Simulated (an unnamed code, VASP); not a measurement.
# AlCo in two plane-wave programs, part 2 of 2

One calculation is typed for both programs; each brings its own data sets. How far apart do they land? The cell is taken from a series of runs on this material, whose earlier steps may have relaxed, scaled, displaced or heated it; both programs get it as it stands.

VASP 6.6.1 and the unnamed code.

So far: The structure; VASP: zone-centre phonons, PBEsol.

## Step 3: unnamed code: zone-centre phonons, PBEsol

Level of this step: the unnamed code beside VASP: Kohn-Sham DFT, plane waves, PBEsol (unnamed code).

The unnamed code runs on its PAW soft_1 files.

The same cell, functional, mesh and smearing now go to the unnamed code, which takes its cutoff from its data sets.

File input.yaml:

```yaml
crystal:
  lattice:
    - [2.8786531072, 0.0, 0.0]
    - [0.0, 2.8786531072, 0.0]
    - [0.0, 0.0, 2.7810172892]
  atoms:
    - { symbol: Al, position: [0.0, 0.0, 0.0] }
    - { symbol: Co, position: [0.5, 0.5, 0.5] }
kpoints:
  mp_grid: { grid: [16, 16, 16] }
hamiltonian:
  xc: pbesol
  pseudopotentials: { kind: paw, paw: { folder: soft_1 }, xc_functional: pbe }
scf:
  occupations: { method: methfessel_paxton, width: 0.2 }
output:
  eigenvalues: true
phonons:
  method: dfpt
```

On the command line:

```console
dft run input.yaml --threads 4 --pin off --max-ram 10240MiB --backend cpu --events-out ev --progress --plain --runs-dir out
```

Numbers of over 12 decimals in the logs are rounded to 6 here.

The log of the run:

```text
zone centre: on kpoints.mp_grid the ground state, and the responses unless they are solved on pairs of k-points, stand on 729 of the mesh's 4096 k-points, reduced under 8 symmetry operations, with k and −k counted as one. Each operation leaves every solved displacement unchanged or reverses it
Engine: dft, aarch64-unknown-linux-gnu
Pseudopotentials: kind: paw
Pseudopotential: Al, paw, valence charge 3, recommended cutoff 420 eV (normal), soft_1/Al.paw
Pseudopotential: Co, paw, valence charge 17, recommended cutoff 420 eV (normal), soft_1/Co.paw
Functional definition: PBEsol
  exchange = pbesol_x
  correlation = pbesol_c
Crystal: 2 atoms, lattice volume = 23.045 Å³
Basis set: ecut = 420 eV, 461 PW (Γ), exchange–correlation on 40×40×40 points (8 copies of the dense FFT grid, shifted against one another)
Bands: 14, of which v1, the nominal top of the filled ones, is band 10 counted from 1 (9 counted from 0)
Symmetry: 16 space group operations
k-points: 729 of 4096 (irreducible under 8 space group operations)
Non-local potential: Al, projectors of the file, l = 0: 2, l = 1: 2, l = 2: 1
Non-local potential: Co, projectors of the file, l = 0: 3, l = 1: 2, l = 2: 3, l = 3: 1
PAW form: soft (Blöchl's): semilocal exchange-correlation on the pseudo side does not see the compensation charge
PAW frozen core: Al, regenerated for the run's functional, and the local potential with it (the file was generated under x = pbe(κ = 0.804, μ = 0.219515), c = pbe(β = 0.066725))
PAW frozen core: Co, regenerated for the run's functional, and the local potential with it (the file was generated under x = pbe(κ = 0.804, μ = 0.219515), c = pbe(β = 0.066725))
PAW one-centre angular grid: Al, 110 points (default); XC on 64 Gauss nodes
PAW one-centre angular grid: Co, 590 points (default); XC on 64 Gauss nodes
Initial density: superposition of atomic densities (chi_scale 0.1, normalization cell, long waves kept (reshape's long-wave potential 0.00 eV rms))
Initial wavefunctions: pseudopotential atomic-orbital guess
Functional: x = pbesol(κ = 0.804, μ = 0.123457), c = pbesol(β = 0.046)
SCF iter   1: F=—  HF=-5618.988541 eV  |F-HF|=—  |Δ(HF+E_count)|=         —  Δρ=7.45e-2  dr2=1.11e0  ethr=3.10e-3  ⟨swp⟩=4.0  Hψ=46325  notcnv=0
preconditioner: auto → none  [metal: Δε(μ)=0.008 eV  Ē_g=8.515 eV  σ=0.200 eV  W_gap=0.04  n_scr=6 (ndim 8)  ℏωp=26.8 eV  f_vac=0.000  D(μ)=1.01/eV (n_scr^D=6)  sad-step TF]
SCF iter   2: F=—  HF=-5618.975223 eV  |F-HF|=—  |Δ(HF+E_count)|=   1.33e-2  S|Δr|=    0.00e0  Δρ=7.91e-2  dr2=1.27e0  ethr=3.10e-3  ⟨swp⟩=1.0  Hψ=16038  notcnv=0
SCF iter   3: F=—  HF=-5618.767340 eV  |F-HF|=—  |Δ(HF+E_count)|=   2.08e-1  S|Δr|=    0.00e0  Δρ=1.58e-2  dr2=4.72e-2  ethr=3.10e-3  ⟨swp⟩=2.2  Hψ=14203  notcnv=0
SCF iter   4: F=—  HF=-5618.759707 eV  |F-HF|=—  |Δ(HF+E_count)|=   7.63e-3  S|Δr|=    0.00e0  Δρ=2.52e-3  dr2=1.14e-3  ethr=2.36e-4  ⟨swp⟩=1.1  Hψ=15686  notcnv=0  defer=16
SCF iter   5: F=—  HF=-5618.759431 eV  |F-HF|=—  |Δ(HF+E_count)|=   2.76e-4  S|Δr|=    0.00e0  Δρ=2.41e-4  dr2=9.32e-6  ethr=5.70e-6  ⟨swp⟩=2.1  Hψ=12002  notcnv=0  defer=16
SCF iter   6: F=—  HF=-5618.759428 eV  |F-HF|=—  |Δ(HF+E_count)|=   3.50e-6  S|Δr|=    0.00e0  Δρ=2.48e-5  dr2=7.60e-8  ethr=4.66e-8  ⟨swp⟩=2.1  Hψ=14246  notcnv=0  defer=16
SCF iter   7: F=—  HF=-5618.759425 eV  |F-HF|=—  |Δ(HF+E_count)|=   2.30e-6  S|Δr|=    0.00e0  Δρ=5.42e-6  dr2=3.61e-9  ethr=3.80e-10  ⟨swp⟩=2.4  Hψ=17536  notcnv=0  defer=16
SCF iter   8: F=—  HF=-5618.759425 eV  |F-HF|=—  |Δ(HF+E_count)|=   1.17e-9  S|Δr|=    0.00e0  Δρ=7.64e-7  dr2=9.94e-11  ethr=1.81e-11  ⟨swp⟩=2.0  Hψ=12741  notcnv=0  defer=16
SCF iter   9: F=-5618.759425 eV  HF=-5618.759425 eV  |F-HF|=1.82e-12  |Δ(HF+E_count)|=  2.46e-11  S|Δr|=    0.00e0  Δρ=6.06e-8  dr2=3.71e-13  ethr=1.00e-12  ⟨swp⟩=5.1  Hψ=42307  notcnv=0
SCF 1 converged in 9 iterations: F = -5618.759425 eV  dr2 = 3.71e-13
  greatest PAW one-centre occupation: 1.001 electrons in one spin orbital (limit 2), on the Co atom at site 1 (counted from 0), in its partial waves of l = 1
DFPT response loops at Γ: preconditioner auto → Kerker (q_TF=auto, 2.665 Å⁻¹) (partly filled bands, converged f_vac=0.000); β = 1.00, the filter's whole step (`scf.mixing.beta` (0.50) is not read by the response loops under this deck's `scf.mixing.preconditioner`; to damp them name `kerker` or `kerker_dos`, under which they read `scf.mixing.beta`, and type it under 1.00, their step now; both keys bind the ground state too); Broyden in place of MSR1
SCF converged after 9 iterations
Stability not checked: this state was not tested for a lower state beside it, because cold or Methfessel-Paxton smearing, or corrected tetrahedra, fill the levels in a way that the test cannot read (fill_not_monotonic; see scf.lower_state_search)
Free energy (F): -5618.759425 eV
Harris-Foulkes:  -5618.759425 eV  (|F-HF|=1.82e-12)
Internal energy: -5618.758984 eV  (E = F + TS)
E sigma→0 (E₀):  -5618.759315 eV
Entropy (-TS):   -0.000442 eV (-0.221 meV/atom)
Fermi energy:    14.396043 eV
--- Per-component energies (eV) ---
  E_band       = -283.871380
  E_kinetic    = 322.197355
  E_local      = -3488.616824  (includes V_loc(G=0)·N_el)
  E_nonlocal   = 449.969464
  E_hartree    = 1574.795804
  E_xc         = -131.296936
  E_vxc        = -150.650490  (∫ρ·V_xc dr)
  E_paw        = -2000.467110  (= ΣΔE_a)
  E_vpaw       = -566.362463  (= ΣTr[D̂ρ^β])
  E_aug_tail   = -0.000039  (compensation charges beyond the density's cutoff)
  E_ewald      = -2345.548256
  E_core_change = 0.207559  (= ΣΔE_core)
  E_smearing   = -0.000442  (= −TS)
  E_closure    = 0.000000  (closes the sum)
  Σ components = -5618.759425   (vs F -5618.759425, Δ=0.00e0)
--- Band table (eV; the first three rows and the last of 729) ---
  k-point 0: bands = [... 6 lower, 11.4310, 13.5104, 13.6525, 13.6525, 19.9579, 19.9579, 21.2364, 23.0327]
  k-point 1: bands = [... 6 lower, 11.4324, 13.5156, 13.6042, 13.6042, 20.0693, 20.0693, 20.3396, 23.0263]
  k-point 2: bands = [... 6 lower, 11.4602, 13.4727, 13.4727, 13.5307, 18.8865, 20.3911, 20.3911, 23.0071]
  k-point 728: bands = [... 6 lower, 10.4655, 14.1432, 14.2753, 16.7123, 16.7123, 16.8387, 18.5892, 19.5493]
--- Phonons (Γ-DFPT): 4 representative perturbations + reference, on 729 of 4096 k-points (Σ response iterations 12) ---
  k mesh reduced under 8 symmetry operations, with k and −k counted as one. Each operation leaves every solved displacement unchanged or reverses it
  ASR residual: 1.323e-5 → 0.000e0 eV/Å²; symmetrization residual: 1.703e-6 eV/Å²
  ASR residual per site (eV/Å²): 1.64e-6 1.32e-5
  Γ frequencies (cm⁻¹): 0.00 0.00 0.00 324.25 324.25 324.36
  non-analytic LO–TO correction: not included (Born effective charges unavailable; polar crystals: no LO–TO splitting at Γ)
```

Wall time 19 s (4 threads of Arm Neoverse V2, shared host); peak memory 0.93 GiB.

Reading the cycles: dr2 is the Hartree energy of the density residual (eV), the measure of convergence; HF is the Harris–Foulkes estimate of the energy, which meets the free energy F at convergence.

## Step 4: Differences

Known differences besides the potentials themselves: the data sets hold 20 valence electrons in the unnamed code (on its PAW soft_1 files) and 12 in VASP; the cutoff is 420 eV in the unnamed code and 600 eV in VASP; the unnamed code makes its cores anew for this functional, VASP keeps those of its PBE data sets. Total energies have different zeros and are not compared.

Both answers:

```csv
quantity,unnamed code,VASP,difference
optical mode 1 to 3 (cm⁻¹),324.2,325.5,-0.39 %
```

Modes are paired by rising frequency, not by their patterns, so a pair may set unlike modes beside each other; they are those without the splitting of longitudinal modes.

## Step 5: Summary of results

- r.m.s. difference of the optical zone-centre modes, each program's sorted by frequency (zone-centre phonons, PBEsol): 1.3 cm⁻¹

What this shows: The r.m.s. difference of the optical zone-centre modes, each program's sorted by frequency is 1.3 cm⁻¹ (zone-centre phonons, PBEsol). The data sets hold unlike numbers of valence electrons (20 in the unnamed code and 12 in VASP), so part of the differences may come from the potentials. Such differences can come from data sets, numerical settings and the points named under the comparisons, not from the functional's error against experiment.

[Lines on the potential files, build, host, timing and source positions are cut from VASP's logs without a mark.]

[Logs are printed without paths, hosts, clocks, repeated set-up lines and the standing remarks that a program may print on its own settings, such as how far it seeks lower states.]

[Hosts, paths, dates, database ids (printed as entryN), source tags and the programs' standing remarks are cut or masked in the printed files.]

[VASP runs that did not converge can be left out without a line of their own.]
